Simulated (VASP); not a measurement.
# CaHN (I4mm) in VASP: notebook

Runs on CaHN. Level: r2SCAN. Tasks: single point.

All numbers are computed with VASP 6.6.1; they aren't measurements. Logs are shortened: lines on timing, memory, paths and dates and some standing lists are left out, and cuts for length are marked.

### Step 1. Starting point

Symmetry: I4mm, No. 107, tetragonal system. The conventional cell has a = 3.320 Å, b = 3.320 Å, c = 6.412 Å, α = 90.00°, β = 90.00°, γ = 90.00°. Ca (site symmetry 4mm) is surrounded by 5 H at 2.41 to 2.64 Å and 5 N at 2.42 to 2.61 Å. Around H (site symmetry 4mm) lie 1 N at 1.16 Å. N (site symmetry 4mm) has 1 H at 1.16 Å as nearest neighbours.

The cell comes from a database or a generator and needn't be the stable form of this composition.

### Step 2. Single point, r2SCAN

Input file POSCAR:

```
CaHN
1.0
   -1.6600258704      1.6600258704      3.2059600607
    1.6600258704     -1.6600258704      3.2059600607
    1.6600258704      1.6600258704     -3.2059600607
Ca H N
1 1 1
Direct
    0.0517159100      0.0517159100      0.0000000000
    0.6399354400      0.6399354400      0.0000000000
    0.4583496500      0.4583496500      0.0000000000
```

Input file INCAR.step1:

```
SYSTEM = CaHN
ALGO = Normal
EDIFF = 1E-4
ENCUT = 520
GGA = PE
ISMEAR = 0
LASPH = .TRUE.
LCHARG = .FALSE.
LREAL = .FALSE.
LWAVE = .TRUE.
NBANDS = 15
NELM = 100
PREC = Accurate
SIGMA = 0.05
```

Input file INCAR.step2:

```
SYSTEM = CaHN
ALGO = Normal
EDIFF = 1E-6
ENCUT = 520
ISIF = 2
ISMEAR = 0
ISTART = 1
LASPH = .TRUE.
LCHARG = .FALSE.
LMIXTAU = .TRUE.
LREAL = .FALSE.
LWAVE = .FALSE.
METAGGA = R2SCAN
NBANDS = 15
NELM = 100
PREC = Accurate
SIGMA = 0.05
```

Input file KPOINTS:

```
k-points
0
G
  10 10 10
  0 0 0
```

Potentials or basis: VASP PAW PBE potentials, release 64 (Ca_sv, H, N).

On the command line:

```
> cat potpaw_PBE.64/Ca_sv/POTCAR potpaw_PBE.64/H/POTCAR potpaw_PBE.64/N/POTCAR > POTCAR
> cp INCAR.step1 INCAR
> mpirun -np 1 vasp_std > vasp.out
> cp INCAR.step2 INCAR
> mpirun -np 1 vasp_std > vasp.out
```

OUTCAR:

```text
SYSTEM = CaHN
   EDIFF = 1E-6
   ENCUT = 520
   ISIF = 2
   ISMEAR = 0
   ISTART = 1
   LASPH = .TRUE.
   LREAL = .FALSE.
   METAGGA = R2SCAN
   NELM = 100
   PREC = Accurate

 ion  position               nearest neighbor table
   1  0.052  0.052  0.000-   3 2.42   3 2.42   3 2.42   3 2.42
   2  0.640  0.640  0.000-   3 1.16
   3  0.458  0.458  0.000-   2 1.16   1 2.42   1 2.42   1 2.42   1 2.42

  LATTYP: Found a body centered tetragonal cell.
 ALAT       =     3.3200517408
 C/A-ratio  =     1.9312711433

  Lattice vectors:

 A1 = (  -1.6600258704,   1.6600258704,   3.2059600607)
 A2 = (   1.6600258704,  -1.6600258704,   3.2059600607)
 A3 = (   1.6600258704,   1.6600258704,  -3.2059600607)

Analysis of symmetry for initial positions (statically):
=====================================================================
 Subroutine PRICEL returns:
 Original cell was already a primitive cell.

 Routine SETGRP: Setting up the symmetry group for a
 body centered tetragonal supercell.

 Subroutine GETGRP returns: Found  8 space group operations
 (whereof  8 operations were pure point group operations)
 out of a pool of 16 trial point group operations.

The static configuration has the point symmetry C_4v.

Analysis of symmetry for dynamics (positions and initial velocities):
=====================================================================
 Subroutine PRICEL returns:
 Original cell was already a primitive cell.

 Routine SETGRP: Setting up the symmetry group for a
 body centered tetragonal supercell.

 Subroutine GETGRP returns: Found  8 space group operations
 (whereof  8 operations were pure point group operations)
 out of a pool of 16 trial point group operations.

The dynamic configuration has the point symmetry C_4v.

 Subroutine INISYM returns: Found  8 space group operations
 (whereof  8 operations are pure point group operations),
 and found     1 'primitive' translations

----------------------------------------------------------------------------------------

                                     Primitive cell

  volume of cell :      35.3385

  direct lattice vectors                    reciprocal lattice vectors
    -1.660025870  1.660025870  3.205960061     0.000000000  0.301200125  0.155959522
     1.660025870 -1.660025870  3.205960061     0.301200125  0.000000000  0.155959522
     1.660025870  1.660025870 -3.205960061     0.301200125  0.301200125  0.000000000

  length of vectors
     3.973606887  3.973606887  3.973606887     0.339182677  0.339182677  0.425961302

  position of ions in fractional coordinates (direct lattice)
     0.051715910  0.051715910  0.000000000
     0.639935440  0.639935440  0.000000000
     0.458349650  0.458349650  0.000000000

  ion indices of the primitive-cell ions
   primitive index   ion index
                 1           1
                 2           2
                 3           3

----------------------------------------------------------------------------------------

 KPOINTS: k-points

Automatic generation of k-mesh.
 Grid dimensions read from file:
 generate k-points for:   10   10   10

 Generating k-lattice:

  Cartesian coordinates                     Fractional coordinates (reciprocal lattice)
     0.000000000  0.030120013  0.015595952     0.100000000  0.000000000 -0.000000000
     0.030120013  0.000000000  0.015595952     0.000000000  0.100000000 -0.000000000
     0.030120013  0.030120013  0.000000000     0.000000000  0.000000000  0.100000000

  Length of vectors
     0.033918268  0.033918268  0.042596130

  Shift w.r.t. Gamma in fractional coordinates (k-lattice)
     0.000000000  0.000000000  0.000000000

 Subroutine IBZKPT returns following result:
 ===========================================

 Found    102 irreducible k-points:

 Following reciprocal coordinates:
            Coordinates               Weight
  0.000000  0.000000  0.000000      1.000000
  0.100000  0.000000  0.000000      8.000000
  0.200000  0.000000  0.000000      8.000000
  0.300000  0.000000  0.000000      8.000000
  0.400000  0.000000  0.000000      8.000000
  0.500000  0.000000  0.000000      4.000000
[... 16 lines left out ...]
  0.300000  0.300000  0.000000      8.000000
  0.400000  0.300000  0.000000     16.000000
 [... further k-points ...]
   k-points           NKPTS =    102   k-points in BZ     NKDIM =    102   number of bands    NBANDS=     15
   number of dos      NEDOS =    301   number of ions     NIONS =      3
   total plane-waves  NPLWV =  27000
   dimension x,y,z NGX =    30 NGY =   30 NGZ =   30
   dimension x,y,z NGXF=    60 NGYF=   60 NGZF=   60
   ions per type =               1   1   1
   NGX,Y,Z   is equivalent  to a cutoff of  12.55, 12.55, 12.55 a.u.
   NGXF,Y,Z  is equivalent  to a cutoff of  25.10, 25.10, 25.10 a.u.
 SYSTEM =  CaHN
   PREC   = accura    normal or accurate (medium, high low for compatibility)
   ISTART =      1    job   : 0-new  1-cont  2-samecut
   ICHARG =      0    charge: 1-file 2-atom 10-const
   ISPIN  =      1    spin polarized calculation?
   LNONCOLLINEAR =      F non collinear calculations
   LSORBIT =      F    spin-orbit coupling
   LASPH  =      T    aspherical Exc in radial PAW
   ENCUT  =  520.0 eV  38.22 Ry    6.18 a.u.   7.39  7.39  7.39*2*pi/ulx,y,z
   NELM   =    100;   NELMIN=  2; NELMDL=  0     # of ELM steps
   EDIFF  = 0.1E-05   stopping-criterion for ELM
   LREAL  =      F    real-space projection
   EDIFFG = 0.1E-04   stopping-criterion for IOM
   NSW    =      0    number of steps for IOM
   IBRION =     -1    ionic relax: 0-MD 1-quasi-New 2-CG
   NFREE  =      0    steps in history (QN), initial steepest desc. (CG)
   ISIF   =      2    stress and relaxation
   ISYM   =      2    0-nonsym 1-usesym 2-fastsym
   POTIM  = 0.5000    time-step for ionic-motion
   TEBEG  =    0.0;   TEEND  =   0.0 temperature during run
   PSTRESS=    0.0 pullay stress
   NELECT =      16.0000    total number of electrons
   NUPDOWN=      -1.0000    fix difference up-down
   EMIN   =  10.00;   EMAX   =-10.00  energy-range for DOS
   EFERMI =   0.00;   METHOD = LEGACY
   ISMEAR =     0;   SIGMA  =   0.05  broadening in eV -4-tet -1-fermi 0-gaus
   EFERMI_NEDOS =   21; number of points for ismear=-14 and -15
   IALGO  =     38    algorithm
   IMIX   =      4    mixing-type and parameters
     AMIX     =   0.40;   BMIX     =  1.00
     AMIX_MAG =   1.60;   BMIX_MAG =  1.00
  volume/ion in A,a.u.               =      11.78        79.49
  Fermi-wavevector in a.u.,A,eV,Ry     =   1.257088  2.375551 21.500869  1.580269
  Thomas-Fermi vector in A             =   2.390764
   LORBIT       =      0    0 simple, 1 ext, 2 COOP (PROOUT), +10 PAW based schemes
   METAGGA = R2SCAN    functional components
   LHFCALC =     F    Hartree Fock is set to
   AEXX    =    0.0000 exact exchange contribution
   IVDW    =     0    specifies the selected vdW correction
   LEPSILON=     F    determine dielectric tensor
   LRPA    =     F    only Hartree local field effects (RPA)
 non-spin polarized calculation
 Gauss-broadening in eV      SIGMA  =   0.05
  energy-cutoff  :      520.00
  volume of cell :       35.34
 maximum number of plane-waves:       972
 NGX is ok and might be reduce to    30
   NGX = 15   NGY = 15   NGZ = 15

 number of electron      15.9999999 magnetization

 Free energy of the ion-electron system (eV)
  ---------------------------------------------------
  ext. energy  EPLUGINS =         0.00000000
  ---------------------------------------------------
  free energy    TOTEN  =       -21.75518174 eV

  energy without entropy =      -21.75518174  energy(sigma->0) =      -21.75518174

 E-fermi :   3.0071     XC(G=0): -10.3727

 val. band max:        2.7661761100   @ k =   0.0000   0.0000   0.0000
 cond. band min:       3.8681711107   @ k =   0.0000   0.0000   0.0000
 fundamental gap:      1.1019950007
 Fermi energy:         3.0070627643

 k-point     1 :       0.0000    0.0000    0.0000
  band No.  band energies     occupation
      1     -37.9100      2.00000
      2     -18.1119      2.00000
      3     -17.8703      2.00000
      4     -17.8703      2.00000
      5     -12.0223      2.00000
      6      -1.3170      2.00000
      7       2.7662      2.00000
      8       2.7662      2.00000
      9       3.8682      0.00000
     10       6.8878      0.00000
     11       9.2094      0.00000
     12       9.2094      0.00000
     13       9.8388      0.00000
     14      10.1594      0.00000
     15      15.4202      0.00000

 k-point     2 :       0.1000    0.0000    0.0000
  band No.  band energies     occupation
      1     -37.9049      2.00000
      2     -18.1189      2.00000
      3     -17.9411      2.00000
      4     -17.8657      2.00000
      5     -11.9113      2.00000
      6      -1.4249      2.00000
      7       2.3482      2.00000
      8       2.6669      2.00000
      9       4.2747      0.00000
     10       7.0728      0.00000
     11       8.9261      0.00000
     12       9.0419      0.00000
     13      10.2288      0.00000
     14      10.5854      0.00000
     15      15.2860      0.00000
[... 365 lines left out ...]
      3     -18.1323      2.00000
      4     -18.1242      2.00000
      5     -11.2384      2.00000
      6      -2.2288      2.00000
      7       1.1650      2.00000
      8       1.5524      2.00000
      9       7.0001      0.00000
     10       8.1722      0.00000
     11       9.5512      0.00000
     12      10.4072      0.00000
     13      10.4241      0.00000
     14      11.5067      0.00000
     15      13.1937      0.00000

 k-point    24 :       0.4000    0.3000    0.0000
  band No.  band energies     occupation
      1     -37.8324      2.00000
      2     -18.3271      2.00000
      3     -18.1530      2.00000
      4     -18.1122      2.00000
      5     -11.2765      2.00000
      6      -2.0821      2.00000
      7       1.0947      2.00000
      8       1.5020      2.00000
      9       6.7268      0.00000
     10       8.2440      0.00000
     11       8.9084      0.00000
     12      10.8728      0.00000
     13      11.0089      0.00000
     14      11.6985      0.00000
     15      13.9106      0.00000

 [... further k-points ...]

------------------------ aborting loop because EDIFF is reached ----------------------------------------

  FORCE on cell =-STRESS in cart. coord.  units (eV):
  Direction    XX          YY          ZZ          XY          YZ          ZX
  --------------------------------------------------------------------------------------
  -------------------------------------------------------------------------------------
  Total        2.7150898      2.7150898     -5.6315773      0.0000000     -0.0000000      0.0000000
  in kB      123.0968575    123.0968575   -255.3246954      0.0000000     -0.0000000      0.0000000
  external PRESSURE =      -3.0436601 kB  Pullay stress =       0.0000000 kB

 VOLUME and BASIS-vectors are now :
 -----------------------------------------------------------------------------
  energy-cutoff  :      520.00
  volume of cell :       35.34
      direct lattice vectors                 reciprocal lattice vectors
    -1.660025870  1.660025870  3.205960061     0.000000000  0.301200125  0.155959522
     1.660025870 -1.660025870  3.205960061     0.301200125  0.000000000  0.155959522
     1.660025870  1.660025870 -3.205960061     0.301200125  0.301200125  0.000000000

 POSITION                                       TOTAL-FORCE (eV/Angst)
 -----------------------------------------------------------------------------------
      0.00000      0.00000      0.33160         0.000000      0.000000      0.199792
      0.00000      0.00000      4.10321         0.000000      0.000000     -2.729341
      0.00000      0.00000      2.93890        -0.000000     -0.000000      2.529550
 -----------------------------------------------------------------------------------
    total drift:                               -0.000000     -0.000000     -0.004467

  FREE ENERGIE OF THE ION-ELECTRON SYSTEM (eV)
  ---------------------------------------------------
  free  energy   TOTEN  =       -21.7551817408 eV

  energy  without entropy=      -21.7551817408  energy(sigma->0) =      -21.75518174
```

Wall time 1.9 min (1 thread of Intel Xeon 6975P-C (Granite Rapids), shared host); peak memory 0.21 GiB.

What came out:

```
Free energy            : -21.7552 eV
Pressure               : -0.3 GPa
Largest force          : 2.729 eV/Å
Band gap on the k mesh : 1.10 eV, direct
```

Forces on the atoms (eV/Å):
```
Ca   0.000  0.000  0.200
H    0.000  0.000 -2.729
N    0.000  0.000  2.530
```

Levels at points of the mesh, in eV from the valence-band top:
```tsv
k point	band 5	band 6	band 7	band 8	band 9	band 10	band 11	band 12
(0.00, 0.00, 0.00)	-14.79	-4.08	0.00	0.00	1.10	4.12	6.44	6.44
(0.50, 0.00, 0.00)	-13.66	-5.17	-2.38	-0.99	3.53	6.26	7.18	7.33
(0.50, 0.50, 0.00)	-14.31	-4.31	-1.53	-1.40	3.77	4.24	6.16	8.25
(0.50, 0.50, 0.50)	-14.39	-5.73	-0.01	-0.01	3.27	5.54	7.63	7.67
```

Caveat: the PAW data sets were made with another functional, which shifts forces and pressure a little.

### Step 3. Single point, r2SCAN

Input file POSCAR:

```
CaHN
1.0
   -1.7088779390      1.7088779390      3.0252810969
    1.7088779390     -1.7088779390      3.0252810969
    1.7088779390      1.7088779390     -3.0252810969
Ca H N
1 1 1
Direct
    0.0517159100      0.0517159100      0.0000000000
    0.6399354400      0.6399354400      0.0000000000
    0.4583496500      0.4583496500      0.0000000000
```

Input file INCAR.step1:

```
SYSTEM = CaHN
  PREC = Accurate
  ENCUT = 520
  ISMEAR = 0
  SIGMA = 0.05
  LREAL = .False.
  LASPH = .True.
  NELM = 100
  NBANDS = 15
  GGA = PE
  ALGO = Normal
  EDIFF = 1E-4
  LWAVE = .True.
  LCHARG = .False.
```

Input file INCAR.step2:

```
SYSTEM = CaHN
  PREC = Accurate
  ENCUT = 520
  EDIFF = 1E-6
  ISMEAR = 0
  SIGMA = 0.05
  LREAL = .False.
  LASPH = .True.
  NELM = 100
  ALGO = Normal
  ISIF = 2
  LWAVE = .False.
  LCHARG = .True.
  METAGGA = R2SCAN
  LMIXTAU = .True.
  LELF = .True.
  LVHAR = .True.
  NBANDS = 15
  ISTART = 1
```

Input file KPOINTS:

```
Automatic mesh
0
Gamma
  10 10 10
  0 0 0
```

Potentials or basis: VASP PAW PBE potentials, release 64 (Ca_sv, H, N).

On the command line:

```
> cat potpaw_PBE.64/Ca_sv/POTCAR potpaw_PBE.64/H/POTCAR potpaw_PBE.64/N/POTCAR > POTCAR
> cp INCAR.step1 INCAR
> mpirun -np 1 vasp_std > vasp.out
> cp INCAR.step2 INCAR
> mpirun -np 1 vasp_std > vasp.out
```

Wall time 1.7 min (1 thread of Intel Xeon 6975P-C (Granite Rapids), shared host); peak memory 0.21 GiB.

Results (log left out):

```
Free energy            : -22.1394 eV
Pressure               : -1.6 GPa
Largest force          : 1.752 eV/Å
Band gap on the k mesh : 1.88 eV, direct
```

Forces on the atoms (eV/Å):
```
Ca   0.000  0.000  0.222
H    0.000  0.000 -1.752
N    0.000  0.000  1.530
```

Stress tensor (GPa, compression positive):
```
  5.67   0.00   0.00
  0.00   5.67   0.00
  0.00   0.00 -16.03
```

Levels at points of the mesh, in eV from the valence-band top:
```
           k point  band 6  band 7  band 8  band 9  band 10  band 11
(0.00, 0.00, 0.00)   -3.94    0.00    0.00    1.88     4.47     6.19
(0.50, 0.00, 0.00)   -5.10   -2.20   -0.92    4.16     6.25     7.14
(0.50, 0.50, 0.00)   -4.20   -1.55   -1.25    3.74     4.56     6.79
(0.50, 0.50, 0.50)   -5.45   -0.07   -0.07    3.29     5.38     7.57
```

Caveat: the PAW data sets were made with another functional, which shifts forces and pressure a little. r2SCAN opens gaps a little over a GGA but as a rule still falls short of measured ones.

(Continued in part 2 of 2.)
